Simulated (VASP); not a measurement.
# SrNbO3 (Pm-3m) in VASP: a series of runs

The runs below take SrNbO3 through single point, relaxation of cell and atoms, with BLYP+D3(BJ), LDA.

Everything below comes from runs of VASP 6.6.1. Logs are shortened: lines on timing, memory, paths and dates and some standing lists are left out, and cuts for length are marked.

## Step 1: The cell of the first run

Symmetry: Pm-3m, No. 221, cubic system. Conventional cell: a = 4.056 Å, b = 4.056 Å, c = 4.056 Å, α = 90.00°, β = 90.00°, γ = 90.00°. Within 3.8 Å of Sr (site symmetry m-3m) lie 12 O at 2.87 Å and 8 Nb at 3.51 Å. Within 2.7 Å of Nb (site symmetry m-3m) lie 6 O at 2.03 Å. Within 2.7 Å of O (site symmetry 4/mmm) lie 2 Nb at 2.03 Å.

## Step 2: Single point, BLYP+D3(BJ)

INCAR

```
SYSTEM = SrNbO3
  PREC = Accurate
  ENCUT = 600
  EDIFF = 1E-6
  ISMEAR = -1
  SIGMA = 0.3
  LREAL = .False.
  LASPH = .True.
  NELM = 120
  ALGO = Normal
  ISIF = 2
  LWAVE = .False.
  LCHARG = .True.
  GGA = B5
  ALDAX = 1.0
  AGGAX = 1.0
  AGGAC = 1.0
  ALDAC = 0.0
  IVDW = 12
  VDW_S6 = 1.0
  VDW_S8 = 2.6996
  VDW_A1 = 0.4298
  VDW_A2 = 4.2359
  LELF = .True.
  LVHAR = .True.
  NBANDS = 28
  GGA_COMPAT = .False.
```

KPOINTS

```
Automatic mesh
0
Gamma
  4 4 4
  0 0 0
```

POSCAR

```
SrNbO3
1.0
    4.0559414580      0.0000000000      0.0000000000
    0.0000000000      4.0559414580      0.0000000000
    0.0000000000      0.0000000000      4.0559414580
Sr Nb O
1 1 3
Direct
    0.5000000000      0.5000000000      0.5000000000
    0.0000000000      0.0000000000      0.0000000000
    0.0000000000      0.5000000000      0.0000000000
    0.0000000000      0.0000000000      0.5000000000
    0.5000000000      0.0000000000      0.0000000000
```

Potentials or basis: VASP PAW PBE potentials, release 64 (Sr_sv, Nb_sv, O).

Command:

```sh
$ cat potpaw_PBE.64/Sr_sv/POTCAR potpaw_PBE.64/Nb_sv/POTCAR potpaw_PBE.64/O/POTCAR > POTCAR
$ mpirun -np 1 vasp_std > vasp.out
```

OUTCAR:

```text
SYSTEM = SrNbO3
   PREC = Accurate
   ENCUT = 600
   EDIFF = 1E-6
   ISMEAR = -1
   LREAL = .False.
   LASPH = .True.
   NELM = 120
   ISIF = 2
   GGA = B5
   IVDW = 12
 IVDW          = 12

 ion  position               nearest neighbor table
   1  0.500  0.500  0.500-   3 2.87   4 2.87   5 2.87   3 2.87   5 2.87   4 2.87   5 2.87   5 2.87
                             3 2.87   4 2.87   3 2.87   4 2.87   2 3.51   2 3.51   2 3.51   2 3.51
   2  0.000  0.000  0.000-   3 2.03   4 2.03   5 2.03   4 2.03   3 2.03   5 2.03   1 3.51   1 3.51
                             1 3.51   1 3.51   1 3.51   1 3.51   1 3.51   1 3.51
   3  0.000  0.500  0.000-   2 2.03   2 2.03   1 2.87   1 2.87   1 2.87   1 2.87
   4  0.000  0.000  0.500-   2 2.03   2 2.03   1 2.87   1 2.87   1 2.87   1 2.87
   5  0.500  0.000  0.000-   2 2.03   2 2.03   1 2.87   1 2.87   1 2.87   1 2.87

  LATTYP: Found a simple cubic cell.
 ALAT       =     4.0559414580

  Lattice vectors:

 A1 = (   4.0559414580,   0.0000000000,   0.0000000000)
 A2 = (   0.0000000000,   4.0559414580,   0.0000000000)
 A3 = (   0.0000000000,   0.0000000000,   4.0559414580)

Analysis of symmetry for initial positions (statically):
=====================================================================
 Subroutine PRICEL returns:
 Original cell was already a primitive cell.

 Routine SETGRP: Setting up the symmetry group for a
 simple cubic supercell.

 Subroutine GETGRP returns: Found 48 space group operations
 (whereof 48 operations were pure point group operations)
 out of a pool of 48 trial point group operations.

The static configuration has the point symmetry O_h .

Analysis of symmetry for dynamics (positions and initial velocities):
=====================================================================
 Subroutine PRICEL returns:
 Original cell was already a primitive cell.

 Routine SETGRP: Setting up the symmetry group for a
 simple cubic supercell.

 Subroutine GETGRP returns: Found 48 space group operations
 (whereof 48 operations were pure point group operations)
 out of a pool of 48 trial point group operations.

The dynamic configuration has the point symmetry O_h .

 Subroutine INISYM returns: Found 48 space group operations
 (whereof 48 operations are pure point group operations),
 and found     1 'primitive' translations

----------------------------------------------------------------------------------------
[... 83 lines left out ...]
   NELM   =    120;   NELMIN=  2; NELMDL= -5     # of ELM steps
   EDIFF  = 0.1E-05   stopping-criterion for ELM
   LREAL  =      F    real-space projection
   EDIFFG = 0.1E-04   stopping-criterion for IOM
   NSW    =      0    number of steps for IOM
   IBRION =     -1    ionic relax: 0-MD 1-quasi-New 2-CG
   NFREE  =      0    steps in history (QN), initial steepest desc. (CG)
   ISIF   =      2    stress and relaxation
   ISYM   =      2    0-nonsym 1-usesym 2-fastsym
   POTIM  = 0.5000    time-step for ionic-motion
   TEBEG  =    0.0;   TEEND  =   0.0 temperature during run
   PSTRESS=    0.0 pullay stress
   NELECT =      41.0000    total number of electrons
   NUPDOWN=      -1.0000    fix difference up-down
   EMIN   =  10.00;   EMAX   =-10.00  energy-range for DOS
   EFERMI =   0.00;   METHOD = LEGACY
   ISMEAR =    -1;   SIGMA  =   0.30  broadening in eV -4-tet -1-fermi 0-gaus
   EFERMI_NEDOS =   21; number of points for ismear=-14 and -15
   IALGO  =     38    algorithm
   IMIX   =      4    mixing-type and parameters
     AMIX     =   0.40;   BMIX     =  1.00
     AMIX_MAG =   1.60;   BMIX_MAG =  1.00
  volume/ion in A,a.u.               =      13.34        90.05
  Fermi-wavevector in a.u.,A,eV,Ry     =   1.391803  2.630126 26.356058  1.937116
  Thomas-Fermi vector in A             =   2.515607
   LORBIT       =      0    0 simple, 1 ext, 2 COOP (PROOUT), +10 PAW based schemes
   GGA     = B5    functional components
   LHFCALC =     F    Hartree Fock is set to
   AEXX    =    0.0000 exact exchange contribution
   IVDW    =    12    specifies the selected vdW correction
   LEPSILON=     F    determine dielectric tensor
   LRPA    =     F    only Hartree local field effects (RPA)
 non-spin polarized calculation
  energy-cutoff  :      600.00
  volume of cell :       66.72
 maximum number of plane-waves:      2272
   NGX = 17   NGY = 17   NGZ = 17

 number of electron      41.0000016 magnetization

 Free energy of the ion-electron system (eV)
  ---------------------------------------------------
  ext. energy  EPLUGINS =         0.00000000
  ---------------------------------------------------
  free energy    TOTEN  =       -39.11528123 eV

  energy without entropy =      -38.67902781  energy(sigma->0) =      -38.89715452

 E-fermi :   8.0522     XC(G=0): -10.4913

 val. band max:        7.1638959790   @ k =   0.5000   0.0000   0.0000
 cond. band min:       8.1589762180   @ k =   0.2500   0.0000   0.0000
 fundamental gap:      0.9950802390
 Fermi energy:         8.0521736138

 k-point     1 :       0.0000    0.0000    0.0000
  band No.  band energies     occupation
      1     -48.6444      2.00000
      2     -28.6367      2.00000
      3     -24.8896      2.00000
      4     -24.8896      2.00000
      5     -24.8896      2.00000
      6     -12.3950      2.00000
[... 299 lines left out ...]
     27      13.4720      0.00000
     28      13.4728      0.00000

------------------------ aborting loop because EDIFF is reached ----------------------------------------

 Edisp (eV)   -2.97336

 E8    (eV) :    -2.1999

  FORCE on cell =-STRESS in cart. coord.  units (eV):
  Direction    XX          YY          ZZ          XY          YZ          ZX
  --------------------------------------------------------------------------------------
  -------------------------------------------------------------------------------------
  Total       0.04373     0.04373     0.04373     0.00000     0.00000    -0.00000
  in kB       1.05002     1.05002     1.05002     0.00000     0.00000    -0.00000
  external pressure =        1.05 kB  Pullay stress =        0.00 kB

 VOLUME and BASIS-vectors are now :
 -----------------------------------------------------------------------------
  energy-cutoff  :      600.00
  volume of cell :       66.72
      direct lattice vectors                 reciprocal lattice vectors
     4.055941458  0.000000000  0.000000000     0.246551882  0.000000000  0.000000000
     0.000000000  4.055941458  0.000000000     0.000000000  0.246551882  0.000000000
     0.000000000  0.000000000  4.055941458     0.000000000  0.000000000  0.246551882

 POSITION                                       TOTAL-FORCE (eV/Angst)
 -----------------------------------------------------------------------------------
      2.02797      2.02797      2.02797         0.000000      0.000000      0.000000
      0.00000      0.00000      0.00000         0.000000      0.000000      0.000000
      0.00000      2.02797      0.00000         0.000000      0.000000      0.000000
      0.00000      0.00000      2.02797         0.000000      0.000000      0.000000
      2.02797      0.00000      0.00000         0.000000      0.000000      0.000000
 -----------------------------------------------------------------------------------
    total drift:                                0.000000      0.000000     -0.000000

  FREE ENERGIE OF THE ION-ELECTRON SYSTEM (eV)
  ---------------------------------------------------
  free  energy   TOTEN  =       -42.0886461471 eV

  energy  without entropy=      -41.6523927214  energy(sigma->0) =      -41.87051943
```

OSZICAR:

```text
N       E                     dE             d eps       ncg     rms          rms(c)
DAV:   1     0.385798393665E+03    0.38580E+03   -0.24244E+04   560   0.161E+03
DAV:   2    -0.185618215386E+02   -0.40436E+03   -0.39381E+03   720   0.469E+02
DAV:   3    -0.460513915606E+02   -0.27490E+02   -0.27238E+02   840   0.114E+02
DAV:   4    -0.472477521336E+02   -0.11964E+01   -0.11862E+01   920   0.194E+01
DAV:   5    -0.472629281431E+02   -0.15176E-01   -0.15086E-01   848   0.208E+00    0.201E+01
DAV:   6    -0.392870761640E+02    0.79759E+01   -0.45274E+01   860   0.409E+01    0.114E+01
DAV:   7    -0.391374918687E+02    0.14958E+00   -0.27547E+00   828   0.110E+01    0.758E+00
DAV:   8    -0.391162177093E+02    0.21274E-01   -0.35217E-01   832   0.451E+00    0.588E-01
DAV:   9    -0.391147241082E+02    0.14936E-02   -0.37888E-02   892   0.119E+00    0.432E-01
DAV:  10    -0.391152342522E+02   -0.51014E-03   -0.33815E-03   828   0.471E-01    0.186E-01
DAV:  11    -0.391152684164E+02   -0.34164E-04   -0.37499E-04   896   0.173E-01    0.466E-02
DAV:  12    -0.391152793778E+02   -0.10961E-04   -0.53470E-05   796   0.603E-02    0.100E-02
DAV:  13    -0.391152813157E+02   -0.19380E-05   -0.74811E-06   872   0.234E-02    0.122E-02
DAV:  14    -0.391152812324E+02    0.83344E-07   -0.75672E-07   488   0.664E-03
   1 F= -.42088646E+02 E0= -.41870519E+02  d E =-.436253E+00
```

Run time: 46 s. Hardware: 1 thread of Intel Xeon (Emerald Rapids), shared host; peak memory 0.2 GiB.

Results:

```
Free energy                : -42.0886 eV
Pressure                   : 0.1 GPa
Band gap on the k mesh     : zero (an odd number of electrons rules out a gap without spin polarisation)
Dispersion energy per atom : -0.595 eV
```

Levels at points of the mesh, in eV from the Fermi level:
| k point | band 16 | band 17 | band 18 | band 19 | band 20 | band 21 | band 22 | band 23 | band 24 | band 25 |
| --- | --- | --- | --- | --- | --- | --- | --- | --- | --- | --- |
| (0.00, 0.00, 0.00) | -4.67 | -4.67 | -4.04 | -4.04 | -4.04 | -1.16 | -1.16 | -1.16 | 1.79 | 1.79 |
| (0.50, 0.00, 0.00) | -5.73 | -5.73 | -5.32 | -4.25 | -4.25 | -0.89 | 1.32 | 1.32 | 2.84 | 3.35 |
| (0.50, 0.50, 0.00) | -6.27 | -5.05 | -5.05 | -4.74 | -3.70 | 1.36 | 1.36 | 2.21 | 3.29 | 4.32 |
| (0.50, 0.50, 0.50) | -7.27 | -7.27 | -3.62 | -3.62 | -3.62 | 2.53 | 2.53 | 2.53 | 2.96 | 2.96 |

Caveat: the k points lie up to 0.39 Å⁻¹ apart, too coarse for converged energies and pressures of a metal; so wide a smearing shifts energies and pressures; the PAW data sets were made with another functional, which shifts forces and pressure a little; an odd number of electrons without spin polarisation forces a metal; a magnetic or distorted state may lie lower.

(Part 1 of 2 ends here.)

The gap in the log of VASP goes by the Fermi energy; the results here count the filled bands.